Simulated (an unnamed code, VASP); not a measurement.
# BaFe2S3: VASP beside the unnamed code, part 2 of 3

Wanted: the spread between two codes on one cell, functional and k mesh.

VASP 6.6.1 and the unnamed code.

So far: Starting point; VASP: single point, LDA.

In doubt: on Fe and Co compounds r2SCAN can change the orbital order between nearby geometries, unless the shell is half filled (step 6), which bears on forces and vibrations.

**3. The unnamed code: single point, LDA**

Level of this step: the unnamed code beside VASP: Kohn-Sham DFT, plane waves, LDA (unnamed code).

The unnamed code runs on its default PAW (the set named soft_2) files.

The same cell, functional (in two slightly different forms), mesh and smearing now go to the unnamed code, which takes its cutoff from its data sets.

input.yaml reads:

```yaml
crystal:
  lattice:
    - [4.39175, -5.6095, 0.0]
    - [4.39175, 5.6095, 0.0]
    - [0.0, 0.0, 5.286]
  atoms:
    - { symbol: Ba, position: [0.6859, 0.3141, 0.75] }
    - { symbol: Ba, position: [0.3141, 0.6859, 0.25] }
    - { symbol: Fe, position: [0.8464, 0.8464, 0.5], spin: 3.0 }
    - { symbol: Fe, position: [0.1536, 0.1536, 0.0], spin: -3.0 }
    - { symbol: Fe, position: [0.1536, 0.1536, 0.5], spin: 3.0 }
    - { symbol: Fe, position: [0.8464, 0.8464, 0.0], spin: -3.0 }
    - { symbol: S, position: [0.1147, 0.8853, 0.75] }
    - { symbol: S, position: [0.8853, 0.1147, 0.25] }
    - { symbol: S, position: [0.4158, 0.1694, 0.25] }
    - { symbol: S, position: [0.5842, 0.8306, 0.75] }
    - { symbol: S, position: [0.1694, 0.4158, 0.75] }
    - { symbol: S, position: [0.8306, 0.5842, 0.25] }
hamiltonian:
  xc: lda
  pseudopotentials: { kind: paw }
magnetization:
  spin_polarized: true
kpoints:
  mp_grid: { grid: [4, 4, 6] }
scf:
  occupations: { method: methfessel_paxton, width: 0.15 }
  n_extra_bands: 15
output:
  forces: true
  stress: true
  eigenvalues: true
```

The run is started by

```bash
$ dft run input.yaml --threads 4 --pin off --max-ram 9216MiB --backend cpu --events-out ev --progress --plain --runs-dir out
```

Numbers of over 12 decimals in the logs are rounded to 6 here.

What it wrote:

```text
scf.n_extra_bands = 15 over 60 filled bands (N_el = 120.0): the run solves 75 bands
Engine: dft, aarch64-unknown-linux-gnu
Pseudopotentials: kind: paw
Pseudopotential: Ba, paw, valence charge 10, recommended cutoff 420 eV (normal), Ba.paw
Pseudopotential: Fe, paw, valence charge 16, recommended cutoff 420 eV (normal), Fe.paw
Pseudopotential: S, paw, valence charge 6, recommended cutoff 420 eV (normal), S.paw
Functional definition: SPW92
  exchange = slater_x
  correlation = pw_c
Crystal: 12 atoms, lattice volume = 260.447 Å³
Basis set: ecut = 420 eV, 5069 PW (Γ)
Bands: 75, of which v1, the nominal top of the filled ones, is band 60 counted from 1 (59 counted from 0)
Symmetry: 4 space group operations
Space group: C2/m (ITA 12), of the structure as read, at distance tolerance 6.4e-5 Å
Magnetic group: BNS 63.463 (UNI 561), of the structure as read, at distance tolerance 6.4e-5 Å
k-points: 34 of 96
Non-local potential: Ba, projectors of the file, l = 0: 3, l = 1: 2, l = 2: 2, l = 3: 2
Non-local potential: Fe, projectors of the file, l = 0: 3, l = 1: 2, l = 2: 3, l = 3: 1
Non-local potential: S, projectors of the file, l = 0: 2, l = 1: 2, l = 2: 2
PAW form: soft (Blöchl's): semilocal exchange-correlation on the pseudo side does not see the compensation charge
PAW frozen core: Ba, regenerated for the run's functional, and the local potential with it (the file was generated under x = pbe(κ = 0.804, μ = 0.219515), c = pbe(β = 0.066725))
PAW frozen core: Fe, regenerated for the run's functional, and the local potential with it (the file was generated under x = pbe(κ = 0.804, μ = 0.219515), c = pbe(β = 0.066725))
PAW frozen core: S, regenerated for the run's functional, and the local potential with it (the file was generated under x = pbe(κ = 0.804, μ = 0.219515), c = pbe(β = 0.066725))
PAW one-centre angular grid: Ba, 194 points (default); XC on 64 Gauss nodes
PAW one-centre angular grid: Fe, 590 points (default); XC on 64 Gauss nodes
PAW one-centre angular grid: S, 110 points (default); XC on 64 Gauss nodes
Initial density: superposition of atomic densities (chi_scale 0.1, normalization cell, long waves kept (reshape's long-wave potential 0.05 eV rms))
Starting moments: Σ|m| = 12 μB on 4 of 12 sites
Starting magnetic order: altermagnet, d-wave, planar spin-momentum locking; spin-degenerate planes through Γ normal to [0 0 1], [1 -1 0] of the run's lattice
Initial wavefunctions: pseudopotential atomic-orbital guess
Functional: x = slater, c = lda
SCF iter   1: F=—  HF=-34466.698367 eV  |F-HF|=—  |Δ(HF+E_count)|=         —  Δρ=2.15e-2 (↑2.15e-2 ↓2.15e-2)  dr2=6.18e0  dr2_m=3.62e-1  M=0.001 μB ∫|m|=10.845 μB  β_m=0.30  ethr=3.10e-3  ⟨swp⟩=8.3  Hψ=22257  notcnv=0
Mixer restart at iter 1: flushing history
preconditioner: auto → Kerker (q_TF=auto, 2.398 Å⁻¹)  [metal: Δε(μ)=0.013 eV  Ē_g=8.042 eV  σ=0.150 eV  W_gap=0.05  n_scr=58 (ndim 8)  ℏωp=21.1 eV  f_vac=0.000  D(μ)=11.27/eV (n_scr^D=94)]
spin=Collinear: Kerker preconditioning applied to the charge; magnetization (m = ρ↑ − ρ↓) channel mixes plain (no charge-response kernel on spin).
SCF iter   2: F=—  HF=-34466.528897 eV  |F-HF|=—  |Δ(HF+E_count)|=   1.69e-1  Δρ=1.57e-2 (↑1.57e-2 ↓1.57e-2)  dr2=3.35e0  dr2_m=2.57e-1  M=0.000 μB ∫|m|=10.639 μB  β_m=0.61  ethr=3.10e-3  ⟨swp⟩=2.8  Hψ=6635  notcnv=0  defer=280
SCF iter   3: F=—  HF=-34468.765556 eV  |F-HF|=—  |Δ(HF+E_count)|=    2.24e0  Δρ=1.60e-2 (↑1.60e-2 ↓1.60e-2)  dr2=8.05e-1  dr2_m=4.01e-1  M=-0.000 μB ∫|m|=9.795 μB  β_m=0.61  ethr=2.79e-3  ⟨swp⟩=3.2  Hψ=9077  notcnv=0  defer=280
SCF iter   4: F=—  HF=-34468.476021 eV  |F-HF|=—  |Δ(HF+E_count)|=   2.90e-1  Δρ=7.60e-3 (↑7.60e-3 ↓7.58e-3)  dr2=4.14e-1  dr2_m=8.90e-2  M=-0.000 μB ∫|m|=9.444 μB  β_m=0.80  ethr=6.71e-4  ⟨swp⟩=3.0  Hψ=9435  notcnv=0  defer=285
SCF iter   5: F=—  HF=-34468.381509 eV  |F-HF|=—  |Δ(HF+E_count)|=   9.45e-2  Δρ=3.71e-3 (↑3.71e-3 ↓3.70e-3)  dr2=1.06e-1  dr2_m=3.87e-3  M=0.000 μB ∫|m|=9.436 μB  β_m=0.82  ethr=3.45e-4  ⟨swp⟩=2.0  Hψ=8488  notcnv=0  defer=285
SCF iter   6: F=—  HF=-34468.392423 eV  |F-HF|=—  |Δ(HF+E_count)|=   1.09e-2  Δρ=1.96e-3 (↑1.94e-3 ↓1.96e-3)  dr2=2.97e-2  dr2_m=2.29e-3  M=0.000 μB ∫|m|=9.495 μB  β_m=0.91  ethr=8.82e-5  ⟨swp⟩=2.2  Hψ=9961  notcnv=0  defer=272
SCF iter   7: F=—  HF=-34468.393487 eV  |F-HF|=—  |Δ(HF+E_count)|=   1.06e-3  Δρ=5.35e-4 (↑5.35e-4 ↓3.19e-4)  dr2=1.48e-3  dr2_m=2.63e-4  M=-0.003 μB ∫|m|=9.529 μB  β_m=0.95  ethr=2.47e-5  ⟨swp⟩=2.0  Hψ=7170  notcnv=0  defer=272
SCF iter   8: F=—  HF=-34468.393592 eV  |F-HF|=—  |Δ(HF+E_count)|=   1.06e-4  Δρ=4.69e-4 (↑4.69e-4 ↓4.22e-4)  dr2=1.69e-3  dr2_m=5.62e-6  M=0.002 μB ∫|m|=9.537 μB  β_m=0.95  ethr=1.23e-6  ⟨swp⟩=2.1  Hψ=9153  notcnv=0  defer=272
SCF iter   9: F=—  HF=-34468.393450 eV  |F-HF|=—  |Δ(HF+E_count)|=   1.43e-4  Δρ=1.25e-4 (↑5.19e-5 ↓1.25e-4)  dr2=9.46e-5  dr2_m=1.13e-5  M=-0.002 μB ∫|m|=9.538 μB  β_m=0.94  ethr=1.23e-6  ⟨swp⟩=2.0  Hψ=7219  notcnv=0  defer=272
[...]
SCF iter  11: F=—  HF=-34468.345072 eV  |F-HF|=—  |Δ(HF+E_count)|=         —  Δρ=1.31e-3 (↑1.31e-3 ↓1.31e-3)  dr2=1.81e-3  dr2_m=2.23e-3  M=0.001 μB ∫|m|=9.560 μB  β_m=0.97  ethr=4.13e-8  ⟨swp⟩=2.0  Hψ=7183  notcnv=0  defer=272
Mixer restart at iter 11: flushing history
iteration 11: the input's own smearing fills from here on; a Gaussian of 0.15 eV has filled iterations ahead of it
SCF iter  12: F=—  HF=-34468.345556 eV  |F-HF|=—  |Δ(HF+E_count)|=   4.84e-4  S|Δr|=    0.00e0  Δρ=4.33e-4 (↑3.04e-4 ↓4.33e-4)  dr2=8.39e-4  dr2_m=1.05e-4  M=-0.009 μB ∫|m|=9.555 μB  β_m=0.98  ethr=4.13e-8  ⟨swp⟩=3.0  Hψ=11034  notcnv=0  defer=272
SCF iter  13: F=—  HF=-34468.348715 eV  |F-HF|=—  |Δ(HF+E_count)|=   3.16e-3  S|Δr|=    0.00e0  Δρ=3.01e-3 (↑3.01e-3 ↓2.96e-3)  dr2=9.42e-2  dr2_m=3.13e-3  M=0.103 μB ∫|m|=9.555 μB  β_m=0.56  ethr=4.13e-8  ⟨swp⟩=3.0  Hψ=11529  notcnv=0  defer=272  recentre
SCF iter  14: F=—  HF=-34468.345578 eV  |F-HF|=—  |Δ(HF+E_count)|=   3.14e-3  S|Δr|=    0.00e0  Δρ=3.78e-4 (↑2.93e-4 ↓3.78e-4)  dr2=1.10e-3  dr2_m=5.70e-5  M=-0.011 μB ∫|m|=9.554 μB  β_m=0.55  ethr=4.13e-8  ⟨swp⟩=3.0  Hψ=12697  notcnv=0  defer=272
SCF iter  15: F=—  HF=-34468.345554 eV  |F-HF|=—  |Δ(HF+E_count)|=   2.43e-5  S|Δr|=    0.00e0  Δρ=7.97e-5 (↑7.82e-5 ↓7.97e-5)  dr2=5.06e-5  dr2_m=6.02e-6  M=-0.000 μB ∫|m|=9.550 μB  β_m=0.53  ethr=4.13e-8  ⟨swp⟩=2.0  Hψ=8826  notcnv=0  defer=272
SCF iter  16: F=—  HF=-34468.345551 eV  |F-HF|=—  |Δ(HF+E_count)|=   2.94e-6  S|Δr|=    0.00e0  Δρ=4.79e-5 (↑4.77e-5 ↓4.79e-5)  dr2=1.84e-5  dr2_m=1.25e-6  M=0.000 μB ∫|m|=9.551 μB  β_m=0.51  ethr=4.13e-8  ⟨swp⟩=2.0  Hψ=6567  notcnv=0  defer=272
SCF iter  17: F=—  HF=-34468.345549 eV  |F-HF|=—  |Δ(HF+E_count)|=   2.45e-6  S|Δr|=    0.00e0  Δρ=2.08e-5 (↑2.07e-5 ↓2.08e-5)  dr2=3.18e-6  dr2_m=4.20e-7  M=-0.000 μB ∫|m|=9.549 μB  β_m=0.71  ethr=1.53e-8  ⟨swp⟩=2.0  Hψ=5293  notcnv=0  defer=272
SCF iter  18: F=—  HF=-34468.345548 eV  |F-HF|=—  |Δ(HF+E_count)|=   4.50e-7  S|Δr|=    0.00e0  Δρ=6.45e-6 (↑6.45e-6 ↓6.45e-6)  dr2=5.57e-7  dr2_m=1.21e-8  M=0.000 μB ∫|m|=9.548 μB  β_m=0.79  ethr=2.65e-9  ⟨swp⟩=2.1  Hψ=8426  notcnv=0  defer=272
SCF iter  19: F=-34468.345548 eV  HF=-34468.345548 eV  |F-HF|=3.90e-8  |Δ(HF+E_count)|=   1.08e-7  S|Δr|=    0.00e0  Δρ=1.30e-6 (↑1.30e-6 ↓1.28e-6)  dr2=6.17e-8  dr2_m=3.76e-10  M=-0.000 μB ∫|m|=9.547 μB  ethr=8.33e-11  ⟨swp⟩=12.4  Hψ=28240  notcnv=0
SCF 1 converged in 19 iterations: F = -34468.345548 eV  dr2 = 6.17e-8
  greatest PAW one-centre occupation: 1.004 electrons in one spin orbital (limit 2), on the Fe atom at site 5 (counted from 0), in its partial waves of l = 1
this state was not tested for a lower state beside it, because cold or Methfessel-Paxton smearing, or corrected tetrahedra, fill the levels in a way that the test cannot read (fill_not_monotonic; see scf.lower_state_search)
SCF converged after 19 iterations
Magnetization: -0.0000 μB (60.0000 up, 60.0000 down)
Absolute magnetization: 9.5540 μB (∫|ρ↑−ρ↓|, with the PAW one-centre terms)
Spin contamination: 4.2687 ħ² per cell (⟨S²⟩ above its minimum at these occupations)
Per-site moments (μB) at R_I (Å): [(-7.56885431592504e-8, 1.355541), (-7.56885430048307e-8, 1.355541), (2.098661, 0.935875), (-2.098666, 0.935875), (2.098661, 0.935875), (-2.098666, 0.935875), (3.2261004544115075e-7, 0.942674), (3.2261004544589154e-7, 0.942674), (2.0876184141343687e-9, 0.935875), (2.0876185068933702e-9, 0.935875), (2.0876185303442318e-9, 0.935875), (2.0876185621672067e-9, 0.935875)]
Free energy (F): -34468.345548 eV
Harris-Foulkes:  -34468.345548 eV  (|F-HF|=3.90e-8)
Internal energy: -34468.356773 eV  (E = F + TS)
E sigma→0 (E₀):  -34468.348354 eV
Entropy (-TS):   0.011225 eV (0.935 meV/atom)
Fermi energy:    8.959644 eV
Step filling:    the computed levels leave a gap of 0.0053 eV = 0.0 smearing widths at the electron count; against every level under it full and every level over it empty, smearing changes F+E_penalty+E_count by +9.194 meV and its σ→0 estimate by +6.388 meV
--- Per-component energies (eV) ---
  E_band       = -1514.450412
  E_kinetic    = 2375.243673
  E_local      = -17926.168612  (includes V_loc(G=0)·N_el)
  E_nonlocal   = 1194.805277
  E_hartree    = 7774.888885
  E_xc         = -1375.454101
  E_vxc        = -1398.915946  (∫ρ·V_xc dr)
  E_paw        = -18753.804781  (= ΣΔE_a)
  E_vpaw       = -1309.184492  (= ΣTr[D̂ρ^β])
  E_aug_tail   = 0.003123  (compensation charges beyond the density's cutoff)
  E_ewald      = -7760.960597
  E_core_change = 3.090359  (= ΣΔE_core)
  E_smearing   = 0.011225  (= −TS)
  E_closure    = 0.000000  (closes the sum)
  Σ components = -34468.345548   (vs F -34468.345548, Δ=0.00e0)
--- Forces (eV/Å), atoms counted from 1 ---
  atom   1  Ba     0.00000000    -0.14701203    -0.00000410
  atom   2  Ba     0.00000000     0.14701203     0.00000410
  atom   3  Fe     0.32017521     0.00000000     0.00000000
  atom   4  Fe    -0.32017171     0.00000000     0.00000000
  atom   5  Fe    -0.32017521     0.00000000     0.00000000
  atom   6  Fe     0.32017171     0.00000000     0.00000000
  atom   7  S      0.00000000     1.80523800     0.00000364
  atom   8  S      0.00000000    -1.80523800    -0.00000364
  atom   9  S     -0.83751307     0.81555223    -0.00000111
  atom  10  S      0.83751307    -0.81555223     0.00000111
  atom  11  S     -0.83751307    -0.81555223     0.00000111
  atom  12  S      0.83751307     0.81555223    -0.00000111
  max |Σ_I F_I| component: 3.33e-16 eV/Å
--- Stress (GPa, compression-positive) ---
       -9.658296       0.000000       0.000000
        0.000000      -8.998059      -0.000006
        0.000000      -0.000005     -10.678815
  P = ⅓ Tr σ = -9.7784 GPa (-97.784 kbar)
--- Band table (eV; the first three rows and the last of 68) ---
  k-point 0 ↑: bands = [... 56 lower, 7.8788, 7.9140, 8.4037, 8.7793, 8.8558, 9.1828, 9.4378, 9.5226, ... 11 higher]
  k-point 1 ↑: bands = [... 56 lower, 7.9008, 7.9870, 8.2359, 8.8068, 9.0803, 9.2075, 9.4256, 9.5296, ... 11 higher]
  k-point 2 ↑: bands = [... 56 lower, 7.7481, 7.9338, 8.2057, 8.9303, 9.3080, 9.3154, 9.4453, 9.5817, ... 11 higher]
  k-point 33 ↓: bands = [... 56 lower, 7.8073, 7.8756, 8.2243, 8.9271, 9.2432, 9.2788, 9.3329, 9.4311, ... 11 higher]
```

Wall time 55 s (4 threads of Arm Neoverse V2, shared host); peak memory 1.4 GiB.

In the SCF lines HF is the Harris–Foulkes energy and dr2 the Hartree energy of the density residual, in eV; the loop may stop once dr2 is under the threshold and the program's other checks hold. Hψ counts applications of the Hamiltonian.

The run ends at a pressure of -9.78 GPa, with forces up to 1.8 eV/Å.

**4. Comparison**

Known differences besides the PAW data sets themselves: the two LDA forms differ slightly; the data sets hold 120 valence electrons in the unnamed code (default PAW (the set named soft_2) files) and 88 in VASP; the cutoff is 420 eV in the unnamed code and 400 eV in VASP; the unnamed code makes its cores anew for this functional, VASP keeps those of its LDA data sets; site moments are counted in spheres of each program's own size. Total energies have different zeros and are not compared.

The two programs side by side:

```
          quantity  unnamed  VASP  difference
    pressure (GPa)   -9.78  -9.87       +0.09
moment on Fe4 (μB)   -2.10  -2.07       -0.03
moment on Fe3 (μB)    2.10   2.07       +0.03
moment on Fe6 (μB)   -2.10  -2.07       -0.03
moment on Fe5 (μB)    2.10   2.07       +0.03
```

Forces on 10 of the 12 atoms, picked by the larger force of the two programs (eV/Å; atoms numbered as in POSCAR):

```
atom        unnamed x, y, z           VASP x, y, z
 Fe3    0.320, 0.000, 0.000    0.341, 0.000, 0.000
 Fe4   -0.320, 0.000, 0.000   -0.341, 0.000, 0.000
 Fe5   -0.320, 0.000, 0.000   -0.341, 0.000, 0.000
 Fe6    0.320, 0.000, 0.000    0.341, 0.000, 0.000
  S7    0.000, 1.805, 0.000    0.000, 1.886, 0.000
  S8   0.000, -1.805, 0.000   0.000, -1.886, 0.000
  S9   -0.838, 0.816, 0.000   -0.874, 0.884, 0.000
 S10   0.838, -0.816, 0.000   0.874, -0.884, 0.000
 S11  -0.838, -0.816, 0.000  -0.874, -0.884, 0.000
 S12    0.838, 0.816, 0.000    0.874, 0.884, 0.000
```

The forces differ by 33 meV/Å r.m.s., which is 5.4 % of the r.m.s. force of 0.62 eV/Å (both taken over all components). The unnamed code's pressure holds a Pulay correction of 0.03 GPa; VASP's holds none.

**5. Further runs**

The difference is large enough to ask for its cause, so further runs change the set-up of one program at a time, as the table lists.

```
                                                           run  r.m.s. force difference (% of the r.m.s. force)
                                                      as above                                              5.4
cores kept as stored, as VASP does, whose cores stay as stored                                              5.7
                      unnamed's larger PAW set (cutoff 950 eV)                                              5.7
                   norm-conserving potentials (cutoff 1225 eV)                                               11
```

Wall times of the further runs, in the table's order: the unnamed code 53 s, the unnamed code 3.4 min and the unnamed code 2.9 min, on 4 threads of Arm Neoverse V2, shared host.

**6. VASP: single point, r2SCAN**

A single point gives forces, pressure and levels at one fixed geometry, so differences don't come from the geometry; what else differs is listed under the comparison.

INCAR reads:

```
SYSTEM = BaFe2S3
PREC = Accurate
ENCUT = 400
EDIFF = 1E-06
NELM = 150
ISMEAR = 1
SIGMA = 0.15
LREAL = .FALSE.
ALGO = Normal
METAGGA = R2SCAN
LASPH = .TRUE.
NBANDS = 62
ISPIN = 2
MAGMOM = 0 0 3 -3 3 -3 0 0 0 0 0 0
LMAXMIX = 4
LORBIT = 11
LWAVE = .FALSE.
LCHARG = .FALSE.
KPAR = 8
```

POSCAR reads:

```
BaFe2S3
1.0
    4.3917500000     -5.6095000000      0.0000000000
    4.3917500000      5.6095000000      0.0000000000
    0.0000000000      0.0000000000      5.2860000000
Ba Fe S
2 4 6
Direct
    0.6859000000      0.3141000000      0.7500000000
    0.3141000000      0.6859000000      0.2500000000
    0.8464000000      0.8464000000      0.5000000000
    0.1536000000      0.1536000000      0.0000000000
    0.1536000000      0.1536000000      0.5000000000
    0.8464000000      0.8464000000      0.0000000000
    0.1147000000      0.8853000000      0.7500000000
    0.8853000000      0.1147000000      0.2500000000
    0.4158000000      0.1694000000      0.2500000000
    0.5842000000      0.8306000000      0.7500000000
    0.1694000000      0.4158000000      0.7500000000
    0.8306000000      0.5842000000      0.2500000000
```

KPOINTS reads:

```
Automatic mesh
0
Gamma
4 4 6
0 0 0
```

PAW data sets: Ba_sv, Fe and S (PBE family, release 64).

The run is started by

```bash
$ mpirun -np 8 vasp_std
```

What it wrote:

```text
[banner, memory and clock lines left out]
running    8 mpi-ranks, on    1 nodes
[...]
[... a notice as in an earlier step ...]

|                                                                             |
|               ----> ADVICE to this user running VASP <----                  |
|                                                                             |
|     You enforced a specific xc type in the INCAR file but a different       |
|     [... a line on the potential file left out ...]
|     I HOPE YOU KNOW WHAT YOU ARE DOING!                                     |
|                                                                             |

 LDA part: xc-table for (None), standard interpolation
 POSCAR, INCAR and KPOINTS ok, starting setup
[...]
entering main loop
       N       E                     dE             d eps       ncg     rms          rms(c)
DAV:   1     0.666995896737E+03    0.66700E+03   -0.30788E+04  6944   0.114E+03
DAV:   2    -0.789833927851E+02   -0.74598E+03   -0.70883E+03  7056   0.322E+02
DAV:   3    -0.191113090072E+03   -0.11213E+03   -0.10784E+03 10144   0.137E+02
DAV:   4    -0.197682191386E+03   -0.65691E+01   -0.64883E+01 10200   0.366E+01
[...]
DAV:  21    -0.172553744629E+03   -0.32383E-05   -0.28190E-05  9762   0.312E-02    0.619E-03
DAV:  22    -0.172553745655E+03   -0.10259E-05   -0.28271E-06  5726   0.117E-02    0.466E-03
DAV:  23    -0.172553745759E+03   -0.10451E-06   -0.88808E-07  4546   0.690E-03
   1 F= -.17255375E+03 E0= -.17256127E+03  d E =0.225768E-01  mag=     0.0000
```

Parts of OUTCAR (step 6):

```text
  Total        0.7258675      0.5947274      0.9316115      0.0000000      0.0000000      0.0000000
  in kB        4.4652835      3.6585555      5.7309484      0.0000000      0.0000000      0.0000000
  external PRESSURE =       4.6182625 kB  Pullay stress =       0.0000000 kB

 POSITION                                       TOTAL-FORCE (eV/Angst)
 -----------------------------------------------------------------------------------
      4.39175     -2.08561      3.96450        -0.000000     -0.037992      0.000000
      4.39175      2.08561      1.32150        -0.000000      0.037992      0.000000
      7.43435      0.00000      2.64300         0.231416      0.000000      0.000000
      1.34915      0.00000      0.00000        -0.231416      0.000000      0.000000
      1.34915      0.00000      2.64300        -0.231416      0.000000      0.000000
      7.43435      0.00000      0.00000         0.231416      0.000000      0.000000
      4.39175      4.32268      3.96450        -0.000000      0.099994     -0.000000
      4.39175     -4.32268      1.32150        -0.000000     -0.099994     -0.000000
      2.57005     -1.38218      1.32150        -0.102720      0.211898     -0.000000
      6.21345      1.38218      3.96450         0.102720     -0.211898      0.000000
      2.57005      1.38218      3.96450        -0.102720     -0.211898      0.000000
      6.21345     -1.38218      1.32150         0.102720      0.211898     -0.000000
 -----------------------------------------------------------------------------------
    total drift:                                0.000000      0.000000     -0.000000

  FREE ENERGIE OF THE ION-ELECTRON SYSTEM (eV)
  ---------------------------------------------------
  free  energy   TOTEN  =      -172.5537457590 eV

  energy  without entropy=     -172.5763225631  energy(sigma->0) =     -172.56127136

 magnetization (x)
# of ion       s       p       d       tot
------------------------------------------
    1        0.000   0.000   0.000   0.000
    2        0.000   0.000   0.000   0.000
    3        0.025   0.043   2.884   2.953
    4       -0.025  -0.043  -2.884  -2.953
    5        0.025   0.043   2.884   2.953
    6       -0.025  -0.043  -2.884  -2.953
    7        0.000   0.000   0.000   0.000
    8        0.000   0.000   0.000   0.000
    9        0.000   0.000   0.000   0.000
   10        0.000   0.000   0.000   0.000
   11        0.000   0.000   0.000   0.000
   12        0.000   0.000   0.000   0.000
--------------------------------------------------
tot          0.000   0.000  -0.000  -0.000

[... 2 parts as in an earlier step ...]

[... 1 further part left out ...]
[key lines of the parts left out:]
E-fermi :   4.8309
```

The gap is read on the k-mesh alone, so it is an upper bound where the band edges lie off the mesh. The gap is under twice the smearing width, so the edge states are partly filled and the run can't tell a small gap from a semimetal. The PAW data sets were made with PBE, which is usual practice but a small mismatch for other functionals. Methfessel-Paxton smearing is not meant for a cell with a gap.

[end of part 2 of 3]

[Lines on the potential files, build, host, timing and source positions are cut from VASP's logs without a mark.]

[Logs are printed without paths, hosts, clocks, repeated set-up lines and the standing remarks that a program may print on its own settings, such as how far it seeks lower states.]

[Hosts, paths, dates, database ids (printed as entryN), source tags and the programs' standing remarks are cut or masked in the printed files.]
